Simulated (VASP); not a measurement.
# NaLiICl (P1) in VASP: single point with PBEsol

Aim: the single point of NaLiICl with PBEsol.

All numbers are computed with VASP 6.6.1; they aren't measurements. Logs are shortened: lines on timing, memory, paths and dates and some standing lists are left out, and cuts for length are marked.

**1. The cell of the first run**

The typed cell holds 16 atoms: a = 8.237 Å, b = 8.237 Å, c = 8.548 Å, α = 118.80°, β = 118.80°, γ = 90.00°.

**2. Single point, PBEsol**

INCAR

```
PREC = Accurate ; ENCUT = 520
EDIFF = 1E-7 ; ISMEAR = -1
SIGMA = 0.0689 ; LREAL = Auto
LASPH = T ; NELM = 100
ALGO = Normal ; ISIF = 2
LWAVE = F ; LCHARG = F
GGA = PS ; NBANDS = 62
```

KPOINTS

```
Automatic mesh
0
Gamma
  2 2 2
  0.5 0.5 0.5
```

POSCAR

```
NaLiICl
1.0
    0.0000000000      8.2374674337      0.0000000000
   -8.2374674337      0.0000000000      0.0000000000
    4.1187337169     -4.1187337169      6.2565064181
Na Li I Cl
4 4 4 4
Direct
    0.5024257221      0.4999372145      0.4946533725
   -0.0083181193      0.4935669605      0.4954204140
    0.4985232111     -0.0061318947      0.4985269400
   -0.0050591814     -0.0045212733      0.4958337437
   -0.0160805452      0.5018884828      0.0001333012
    0.4865693335      0.5132862828      0.0027158927
    0.0179593692      0.0145840600      0.0098196974
    0.5190229545      0.0234314353      0.0171539822
    0.2479852211      0.2517676943     -0.0021270657
    0.7504363754      0.2477691378      0.0009144081
    0.2536015136      0.7509846029      0.0048170653
    0.7507612877      0.7514596820      0.0011289048
    0.2471513752      0.7506948531      0.4972383615
    0.7531576944      0.7539580617      0.5056323431
    0.2410818180      0.2451983745      0.4821141062
    0.7552392967      0.2437647405      0.5023265046
```

Potentials or basis: VASP PAW PBE potentials, release 64 (Na_pv, Li_sv, I, Cl).

Launch:

```bash
$ cat potpaw_PBE.64/Na_pv/POTCAR potpaw_PBE.64/Li_sv/POTCAR potpaw_PBE.64/I/POTCAR potpaw_PBE.64/Cl/POTCAR > POTCAR
$ mpirun -np 1 vasp_std > vasp.out
```

OUTCAR:

```text
PREC = Accurate
   ENCUT = 520
   EDIFF = 1E-7
   ISMEAR = -1
   LREAL = Auto
   LASPH = T
   NELM = 100
   ISIF = 2
   GGA = PS

 ion  position               nearest neighbor table
   1  0.502  0.500  0.495-   9 3.11  12 3.17
   2  0.992  0.494  0.495-  10 3.09
   3  0.499  0.994  0.499-  11 3.09  10 3.14
   4  0.995  0.995  0.496-  12 3.10   9 3.14
   5  0.984  0.502  0.000-  12 2.81  10 2.85   9 3.00  11 3.00
   6  0.487  0.513  0.003-  11 2.74   9 2.89  12 2.94  10 3.08
   7  0.018  0.015  0.010-   9 2.79  11 2.91  10 2.92  12 3.04
   8  0.519  0.023  0.017-  10 2.75   9 2.91  12 2.94  11 3.06
   9  0.248  0.252  0.998-   7 2.79   6 2.89   8 2.91   5 3.00   1 3.11   4 3.14
  10  0.750  0.248  0.001-   8 2.75   5 2.85   7 2.92   6 3.08   2 3.09   3 3.14
  11  0.254  0.751  0.005-   6 2.74   7 2.91   5 3.00   8 3.06   3 3.09
  12  0.751  0.751  0.001-   5 2.81   8 2.94   6 2.94   7 3.04   4 3.10   1 3.17
  13  0.247  0.751  0.497-
  14  0.753  0.754  0.506-
  15  0.241  0.245  0.482-
  16  0.755  0.244  0.502-

  LATTYP: Found a body centered tetragonal cell.
 ALAT       =     8.2374674337
 C/A-ratio  =     1.5190363952

  Lattice vectors:

 A1 = (   4.1187337168,   4.1187337169,  -6.2565064181)
 A2 = (  -4.1187337169,  -4.1187337168,  -6.2565064181)
 A3 = (  -4.1187337168,   4.1187337168,   6.2565064181)

Analysis of symmetry for initial positions (statically):
=====================================================================
 Subroutine PRICEL returns:
 Original cell was already a primitive cell.

 Routine SETGRP: Setting up the symmetry group for a
 body centered tetragonal supercell.

 Subroutine GETGRP returns: Found  1 space group operations
 (whereof  1 operations were pure point group operations)
 out of a pool of 16 trial point group operations.

The static configuration has the point symmetry C_1 .

Analysis of symmetry for dynamics (positions and initial velocities):
=====================================================================
 Subroutine PRICEL returns:
 Original cell was already a primitive cell.

 Routine SETGRP: Setting up the symmetry group for a
 body centered tetragonal supercell.

 Subroutine GETGRP returns: Found  1 space group operations
 (whereof  1 operations were pure point group operations)
 out of a pool of 16 trial point group operations.

The dynamic configuration has the point symmetry C_1 .

 Subroutine INISYM returns: Found  1 space group operations
 (whereof  1 operations are pure point group operations),
 and found     1 'primitive' translations

----------------------------------------------------------------------------------------

                                     Primitive cell

  volume of cell :     424.5407

  direct lattice vectors                    reciprocal lattice vectors
     0.000000000  8.237467434  0.000000000     0.000000000  0.121396535  0.079916804
    -8.237467434  0.000000000  0.000000000    -0.121396535  0.000000000  0.079916804
     4.118733717 -4.118733717  6.256506418     0.000000000  0.000000000  0.159833609

  length of vectors
     8.237467434  8.237467434  8.548204924     0.145340339  0.145340339  0.159833609

  position of ions in fractional coordinates (direct lattice)
     0.502425722  0.499937215  0.494653372
     0.991681881  0.493566960  0.495420414
     0.498523211  0.993868105  0.498526940
     0.994940819  0.995478727  0.495833744
     0.983919455  0.501888483  0.000133301
     0.486569334  0.513286283  0.002715893
[... 8 lines left out ...]
     0.241081818  0.245198374  0.482114106
     0.755239297  0.243764740  0.502326505

  ion indices of the primitive-cell ions
   primitive index   ion index
                 1           1
                 2           2
                 3           3
                 4           4
                 5           5
                 6           6
[... 8 lines left out ...]
                15          15
                16          16

----------------------------------------------------------------------------------------

 KPOINTS: Automatic mesh

Automatic generation of k-mesh.
 Grid dimensions read from file:
 generate k-points for:    2    2    2

 Generating k-lattice:

  Cartesian coordinates                     Fractional coordinates (reciprocal lattice)
     0.000000000  0.060698267  0.039958402     0.500000000  0.000000000  0.000000000
    -0.060698267  0.000000000  0.039958402     0.000000000  0.500000000  0.000000000
     0.000000000  0.000000000  0.079916804     0.000000000  0.000000000  0.500000000

  Length of vectors
     0.072670170  0.072670170  0.079916804

  Shift w.r.t. Gamma in fractional coordinates (k-lattice)
     0.500000000  0.500000000  0.500000000

 Subroutine IBZKPT returns following result:
 ===========================================

 Found      8 irreducible k-points:

 Following reciprocal coordinates:
            Coordinates               Weight
  0.250000  0.250000  0.250000      2.000000
  0.250000 -0.250000  0.500000      2.000000
 -0.250000  0.250000  0.250000      2.000000
  0.250000  0.250000  0.000000      2.000000
  0.250000 -0.250000  0.250000      2.000000
 -0.250000 -0.250000  0.500000      2.000000
 -0.250000 -0.250000  0.250000      2.000000
 -0.250000  0.250000  0.000000      2.000000
   k-points           NKPTS =      8   k-points in BZ     NKDIM =      8   number of bands    NBANDS=     62
   number of dos      NEDOS =    301   number of ions     NIONS =     16
   total plane-waves  NPLWV = 262144
   dimension x,y,z NGX =    64 NGY =   64 NGZ =   64
   dimension x,y,z NGXF=   128 NGYF=  128 NGZF=  128
   ions per type =               4   4   4   4
   NGX,Y,Z   is equivalent  to a cutoff of  12.92, 12.92, 12.45 a.u.
   NGXF,Y,Z  is equivalent  to a cutoff of  25.83, 25.83, 24.89 a.u.
 SYSTEM =  unknown system
   PREC   = accura    normal or accurate (medium, high low for compatibility)
   ISTART =      0    job   : 0-new  1-cont  2-samecut
   ICHARG =      2    charge: 1-file 2-atom 10-const
   ISPIN  =      1    spin polarized calculation?
   LNONCOLLINEAR =      F non collinear calculations
   LSORBIT =      F    spin-orbit coupling
   LASPH  =      T    aspherical Exc in radial PAW
   ENCUT  =  520.0 eV  38.22 Ry    6.18 a.u.  15.32 15.32 15.89*2*pi/ulx,y,z
   NELM   =    100;   NELMIN=  2; NELMDL= -5     # of ELM steps
   EDIFF  = 0.1E-06   stopping-criterion for ELM
   LREAL  =      T    real-space projection
   EDIFFG = 0.1E-05   stopping-criterion for IOM
   NSW    =      0    number of steps for IOM
   IBRION =     -1    ionic relax: 0-MD 1-quasi-New 2-CG
   NFREE  =      0    steps in history (QN), initial steepest desc. (CG)
   ISIF   =      2    stress and relaxation
   ISYM   =      2    0-nonsym 1-usesym 2-fastsym
   POTIM  = 0.5000    time-step for ionic-motion
   TEBEG  =    0.0;   TEEND  =   0.0 temperature during run
   PSTRESS=    0.0 pullay stress
   NELECT =      96.0000    total number of electrons
   NUPDOWN=      -1.0000    fix difference up-down
   EMIN   =  10.00;   EMAX   =-10.00  energy-range for DOS
   EFERMI =   0.00;   METHOD = LEGACY
   ISMEAR =    -1;   SIGMA  =   0.07  broadening in eV -4-tet -1-fermi 0-gaus
   EFERMI_NEDOS =   21; number of points for ismear=-14 and -15
   IALGO  =     38    algorithm
   IMIX   =      4    mixing-type and parameters
     AMIX     =   0.40;   BMIX     =  1.00
     AMIX_MAG =   1.60;   BMIX_MAG =  1.00
  volume/ion in A,a.u.               =      26.53       179.06
  Fermi-wavevector in a.u.,A,eV,Ry     =   0.997376  1.884767 13.534509  0.994758
  Thomas-Fermi vector in A             =   2.129528
   LORBIT       =      0    0 simple, 1 ext, 2 COOP (PROOUT), +10 PAW based schemes
   GGA     = PS    functional components
   LHFCALC =     F    Hartree Fock is set to
   AEXX    =    0.0000 exact exchange contribution
   IVDW    =     0    specifies the selected vdW correction
   LEPSILON=     F    determine dielectric tensor
   LRPA    =     F    only Hartree local field effects (RPA)
 non-spin polarized calculation
  energy-cutoff  :      520.00
  volume of cell :      424.54
 maximum number of plane-waves:     11444
 NGX is ok and might be reduce to    64
   NGX = 31   NGY = 31   NGZ = 31

 number of electron      96.0000015 magnetization

 Free energy of the ion-electron system (eV)
  ---------------------------------------------------
  ext. energy  EPLUGINS =         0.00000000
  ---------------------------------------------------
  free energy    TOTEN  =       -51.68675651 eV

  energy without entropy =      -51.68675651  energy(sigma->0) =      -51.68675651

 E-fermi :   1.8864     XC(G=0):  -8.0182

 val. band max:        0.2498986305   @ k =   0.2500   0.2500   0.0000
 cond. band min:       5.2263499265   @ k =  -0.2500   0.2500   0.0000
 fundamental gap:      4.9764512961
 Fermi energy:         1.8863900229

 k-point     1 :       0.2500    0.2500    0.2500
  band No.  band energies     occupation
      1     -43.9857      2.00000
      2     -43.9646      2.00000
      3     -43.9392      2.00000
      4     -43.8884      2.00000
      5     -21.2357      2.00000
      6     -21.2033      2.00000
[... 52 lines left out ...]
     59       7.3741      0.00000
     60       7.3860      0.00000

 k-point     2 :       0.2500   -0.2500    0.5000
  band No.  band energies     occupation
      1     -43.9857      2.00000
      2     -43.9646      2.00000
      3     -43.9392      2.00000
      4     -43.8884      2.00000
      5     -21.2357      2.00000
      6     -21.2033      2.00000
[... 52 lines left out ...]
     59       7.3369      0.00000
     60       7.3804      0.00000

 k-point     3 :      -0.2500    0.2500    0.2500
  band No.  band energies     occupation
      1     -43.9857      2.00000
      2     -43.9646      2.00000
      3     -43.9392      2.00000
      4     -43.8884      2.00000
      5     -21.2357      2.00000
      6     -21.2033      2.00000
[... 251 lines left out ...]
      6     -21.2033      2.00000
[... 52 lines left out ...]
     59       7.3243      0.00000
     60       7.3946      0.00000

 k-point     8 :      -0.2500    0.2500    0.0000
  band No.  band energies     occupation
      1     -43.9857      2.00000
      2     -43.9646      2.00000
      3     -43.9392      2.00000
      4     -43.8884      2.00000
      5     -21.2357      2.00000
      6     -21.2033      2.00000
[... 52 lines left out ...]
     59       7.3030      0.00000
     60       7.3924      0.00000
 [bands above 60 left out]

------------------------ aborting loop because EDIFF is reached ----------------------------------------

  FORCE on cell =-STRESS in cart. coord.  units (eV):
  Direction    XX          YY          ZZ          XY          YZ          ZX
  --------------------------------------------------------------------------------------
  -------------------------------------------------------------------------------------
  Total       -3.6339673     -3.6852373     -3.2076021     -0.0257472     -0.0077704     -0.0081883
  in kB      -13.7142569    -13.9077453    -12.1051941     -0.0971676     -0.0293247     -0.0309019
  external PRESSURE =     -13.2423988 kB  Pullay stress =       0.0000000 kB

 VOLUME and BASIS-vectors are now :
 -----------------------------------------------------------------------------
  energy-cutoff  :      520.00
  volume of cell :      424.54
      direct lattice vectors                 reciprocal lattice vectors
     0.000000000  8.237467434  0.000000000     0.000000000  0.121396535  0.079916804
    -8.237467434  0.000000000  0.000000000    -0.121396535  0.000000000  0.079916804
     4.118733717 -4.118733717  6.256506418     0.000000000  0.000000000  0.159833609

 POSITION                                       TOTAL-FORCE (eV/Angst)
 -----------------------------------------------------------------------------------
     -2.08087      2.10137      3.09480         0.004983     -0.077267      0.079552
     -2.02524      6.12844      3.09960        -0.042968      0.083135      0.100598
     -6.13366      2.05327      3.11904        -0.024120     -0.040864      0.028712
     -6.15802      6.15359      3.10219         0.011586      0.072195      0.025075
     -4.13374      8.10446      0.00083        -0.017536      0.142949      0.047166
     -4.21699      3.99691      0.01699         0.081892      0.172788      0.027211
[... 8 lines left out ...]
     -0.03411      0.00020      3.01635         0.019050      0.026883     -0.034589
      0.06095      4.15231      3.14281        -0.106232     -0.075735     -0.054708
 -----------------------------------------------------------------------------------
    total drift:                                0.001973      0.002416     -0.004299

  FREE ENERGIE OF THE ION-ELECTRON SYSTEM (eV)
  ---------------------------------------------------
  free  energy   TOTEN  =       -51.6867565149 eV

  energy  without entropy=      -51.6867565148  energy(sigma->0) =      -51.68675651
```

Wall time 12 min (1 thread of Intel Xeon 8259CL, shared host); peak memory 0.63 GiB.

What came out:

| Property | Result |
| --- | --- |
| Free energy | -51.6868 eV |
| Largest force | 0.231 eV/Å |
| Band gap on the k mesh | 4.98 eV |

Forces in eV/Å, atoms in the order of the input:
```
Na   0.005 -0.077  0.080
Na  -0.043  0.083  0.101
Na  -0.024 -0.041  0.029
Na   0.012  0.072  0.025
Li  -0.018  0.143  0.047
Li   0.082  0.173  0.027
Li   0.116 -0.121  0.100
Li   0.184 -0.136  0.034
I   -0.047  0.082 -0.010
I   -0.129 -0.002 -0.055
I   -0.112 -0.071 -0.106
I   -0.015 -0.047 -0.091
Cl   0.025  0.000 -0.049
Cl   0.052 -0.009 -0.042
Cl   0.019  0.027 -0.035
Cl  -0.106 -0.076 -0.055
```

Levels at points of the mesh, in eV from the valence-band top:
```
           k point  band 45  band 46  band 47  band 48  band 49  band 50  band 51  band 52
(0.25, 0.25, 0.25)    -0.40    -0.23    -0.12    -0.04     6.01     6.27     6.34     6.39
```

Caveat: the cutoff is under 1.25 times the usual one of these potentials, so pressure, stress and relaxed cells hold a basis-set (Pulay) error; the atoms stand as in a frame of molecular dynamics; the PAW data sets were made with another functional, which shifts forces and pressure a little; spin-orbit coupling is left out, which moves the levels of the heavy elements; a shifted mesh leaves out Γ, where band edges can lie. A k mesh can miss the band edges.
